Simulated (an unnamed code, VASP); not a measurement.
# Cross-check of TaS2 between VASP and the unnamed code, part 2 of 2

Aim: how closely do two programs agree when they are given the same cell, functional and k mesh? The cell is taken from a series of runs on this material, whose earlier steps may have relaxed, scaled, displaced or heated it; both programs get it as it stands.

VASP 6.6.1 and the unnamed code.

So far: Starting point; the unnamed code: relaxation of cell and atoms, PBEsol with D3(BJ); VASP: relaxation of cell and atoms, PBEsol with D3(BJ).

## (3) VASP: relaxation of cell and atoms, PBEsol with D3(BJ) (continued)

Level of this step: PBEsol with D3(BJ); plane waves and PAW (Ta_pv, S) (VASP).

Numbers of over 12 decimals in the logs are rounded to 6 here.

From OUTCAR (step 3):

```text
ion  position               nearest neighbor table
   1  0.000  0.000  0.250-   3 2.44   5 2.44   3 2.44   5 2.44   3 2.44   5 2.44
   2  0.000  0.000  0.750-   4 2.44   6 2.44   4 2.44   6 2.44   4 2.44   6 2.44
   3  0.333  0.667  0.111-   1 2.44   1 2.44   1 2.44
   4  0.667  0.333  0.611-   2 2.44   2 2.44   2 2.44
   5  0.333  0.667  0.389-   1 2.44   1 2.44   1 2.44
   6  0.667  0.333  0.889-   2 2.44   2 2.44   2 2.44

  LATTYP: Found a hexagonal cell.
 ALAT       =     3.2571700000
 C/A-ratio  =     3.4580313585

 Subroutine GETGRP returns: Found 24 space group operations
 (whereof 12 operations were pure point group operations)

The static configuration has the point symmetry D_3d.
 The point group associated with its full space group is D_6h.

 Found     81 irreducible k-points:

   k-points           NKPTS =     81   k-points in BZ     NKDIM =     81   number of bands    NBANDS=     29

   dimension x,y,z NGX =    24 NGY =   24 NGZ =   84
   dimension x,y,z NGXF=    48 NGYF=   48 NGZF=  168

   ENCUT  =  500.0 eV  36.75 Ry    6.06 a.u.   5.94  5.94 20.54*2*pi/ulx,y,z

   NELECT =      46.0000    total number of electrons

 k-points in reciprocal lattice and weights: Automatic mesh
   0.00000000  0.00000000  0.00000000       0.001
   0.06666667  0.00000000  0.00000000       0.007
   0.13333333  0.00000000  0.00000000       0.007
   0.20000000  0.00000000  0.00000000       0.007
   0.26666667  0.00000000  0.00000000       0.007
   0.33333333  0.00000000  0.00000000       0.007
   0.40000000  0.00000000  0.00000000       0.007
   0.46666667  0.00000000  0.00000000       0.007
   0.06666667  0.06666667  0.00000000       0.007
[...]
0.33333333  0.26666667  0.50000000       0.013
   0.33333333  0.33333333  0.50000000       0.002

 Edisp (eV)   -2.50566

 average (electrostatic) potential at core
       1 -36.4393       2 -36.4393       3 -85.3857       4 -85.3857       5 -85.3857
       6 -85.3857

 E-fermi :   5.8793

 k-point     1 :       0.0000    0.0000    0.0000
  band No.  band energies     occupation
    ...
     17       3.4705      2.00000
     18       4.5436      2.00000
     19       4.5436      2.00000
     20       4.6384      2.00000
     21       4.6384      2.00000
     22       6.2523      0.00000
     23       6.2913      0.00000
     24       7.7551      0.00000
     25       8.9723      0.00000
     26       8.9723      0.00000
    ...

 k-point     2 :       0.0667    0.0000    0.0000
  band No.  band energies     occupation
    ...
     17       3.5378      2.00000
     18       4.3493      2.00000
     19       4.4005      2.00000
     20       4.5507      2.00000
     21       4.6089      2.00000
     22       6.1610      0.00007
     23       6.2766      0.00000
     24       7.4749      0.00000
     25       9.0272      0.00000
     26       9.0614      0.00000
    ...

 k-point     3 :       0.1333    0.0000    0.0000
  band No.  band energies     occupation
    ...
     17       3.7281      2.00000
     18       3.9013      2.00000
     19       4.0719      2.00000
     20       4.2956      2.00000
     21       4.4021      2.00000
     22       5.9486      0.32677
     23       6.1695      0.00004
     24       6.8969      0.00000
     25       8.7605      0.00000
     26       8.8617      0.00000
    ...

 Edisp (eV)   -2.50992

  Total      -0.00986    -0.00986     0.02001     0.00000    -0.00000     0.00000
  in kB      -0.15247    -0.15247     0.30962     0.00000    -0.00000     0.00000
  external pressure =        0.00 kB  Pullay stress =        0.00 kB

  energy-cutoff  :      500.00
  volume of cell :      103.57
      direct lattice vectors                 reciprocal lattice vectors
     3.257815377  0.000000000 -0.000000000     0.306954165  0.177220068  0.000000000
    -1.628907688  2.821350913 -0.000000000     0.000000000  0.354440136  0.000000000
     0.000000000  0.000000000 11.267954206     0.000000000  0.000000000  0.088747255

 POSITION                                       TOTAL-FORCE (eV/Angst)
 -----------------------------------------------------------------------------------
      0.00000      0.00000      2.81699         0.000000      0.000000     -0.000000
     -0.00000      0.00000      8.45097        -0.000000     -0.000000     -0.000000
     -0.00000      1.88090      1.25469        -0.000000     -0.000000      0.000585
      1.62891      0.94045      6.88866        -0.000000      0.000000      0.000585
     -0.00000      1.88090      4.37929         0.000000     -0.000000     -0.000585
      1.62891      0.94045     10.01327        -0.000000      0.000000     -0.000585
 -----------------------------------------------------------------------------------
    total drift:                               -0.000000      0.000000      0.000000

  FREE ENERGIE OF THE ION-ELECTRON SYSTEM (eV)
  ---------------------------------------------------
  free  energy   TOTEN  =       -51.7068436854 eV

  energy  without entropy=      -51.6851504178  energy(sigma->0) =      -51.69599705

 reached required accuracy - stopping structural energy minimisation

 total charge
# of ion       s       p       d       tot
------------------------------------------
    1        0.303   6.231   2.387   8.921
    2        0.303   6.231   2.387   8.921
    3        1.349   2.366   0.000   3.715
    4        1.349   2.366   0.000   3.715
    5        1.349   2.366   0.000   3.715
    6        1.349   2.366   0.000   3.715
--------------------------------------------------
tot          6.002  21.925   4.774  32.701

[... 3 further parts left out ...]
```

CONTCAR:

```
TaS2
   1.00000000000000
     3.2578153767843951    0.0000000000000000   -0.0000000000000000
    -1.6289076883921976    2.8213509127114338   -0.0000000000000000
     0.0000000000000000    0.0000000000000000   11.2679542064348173
  Ta              S
     2     4
Direct
     0.0000000000000000    0.0000000000000000    0.2500000000000000
     0.0000000000000000    0.0000000000000000    0.7500000000000000
     0.3333333332999970    0.6666666667000030    0.1113499017498677
     0.6666666667000030    0.3333333332999970    0.6113499017498677
     0.3333333332999970    0.6666666667000030    0.3886500982501323
     0.6666666667000030    0.3333333332999970    0.8886500982501323
```

The run keeps the 24 symmetry operations of its start, so it cannot find a distortion of lower symmetry.

## (4) Side by side

Known differences besides the potentials themselves: the data sets hold 50 valence electrons in the unnamed code (on its PAW soft_1 files) and 46 in VASP; the cutoff is 420 eV in the unnamed code and 500 eV in VASP; the unnamed code makes its cores anew for this functional, VASP keeps those of its PBE data sets; the unnamed code adds a Pulay correction to the stress that steers its cell, VASP none. Total energies have different zeros and are not compared.

Both answers:

```
                                         quantity  unnamed   VASP  difference
                                      volume (Å³)  103.49  103.57     -0.08 %
edge a after relaxation, in the typed setting (Å)   3.257   3.258     -0.02 %
edge c after relaxation, in the typed setting (Å)  11.263  11.268     -0.04 %
```

## (5) Results

```yaml
difference_in_volume_relaxation_of_cell_and_atoms_pbesol_with_d3_bj: -0.080 %
```

The difference in volume is -0.080 % (relaxation of cell and atoms, PBEsol with D3(BJ)), within the 1.2 % picked in this series as the mark of a large difference, as far as the stopping tolerances let one tell. The data sets hold unlike numbers of valence electrons (50 in the unnamed code and 46 in VASP), so part of the differences may come from the potentials. Such differences can come from data sets, numerical settings and the points named under the comparisons, not from the functional's error against experiment.

Measured cost of the runs behind these results (cell relaxation, PBEsol+D3(BJ), TaS2, 6 atoms, k-mesh 15×15×4), on shared hosts:

| program | cutoff | hardware | wall time |
| --- | --- | --- | --- |
| VASP | 500 eV | 2 MPI ranks of Intel Xeon Platinum 8488C (Sapphire Rapids) | not given |
| unnamed code | 420 eV | 4 threads of Arm Neoverse V2 | 7.2 s |

[Lines on the potential files, build, host, timing and source positions are cut from VASP's logs without a mark.]

[Logs are printed without paths, hosts, clocks, repeated set-up lines and the standing remarks that a program may print on its own settings, such as how far it seeks lower states.]

[Hosts, paths, dates, database ids (printed as entryN), source tags and the programs' standing remarks are cut or masked in the printed files.]

[VASP runs that did not converge can be left out without a line of their own.]
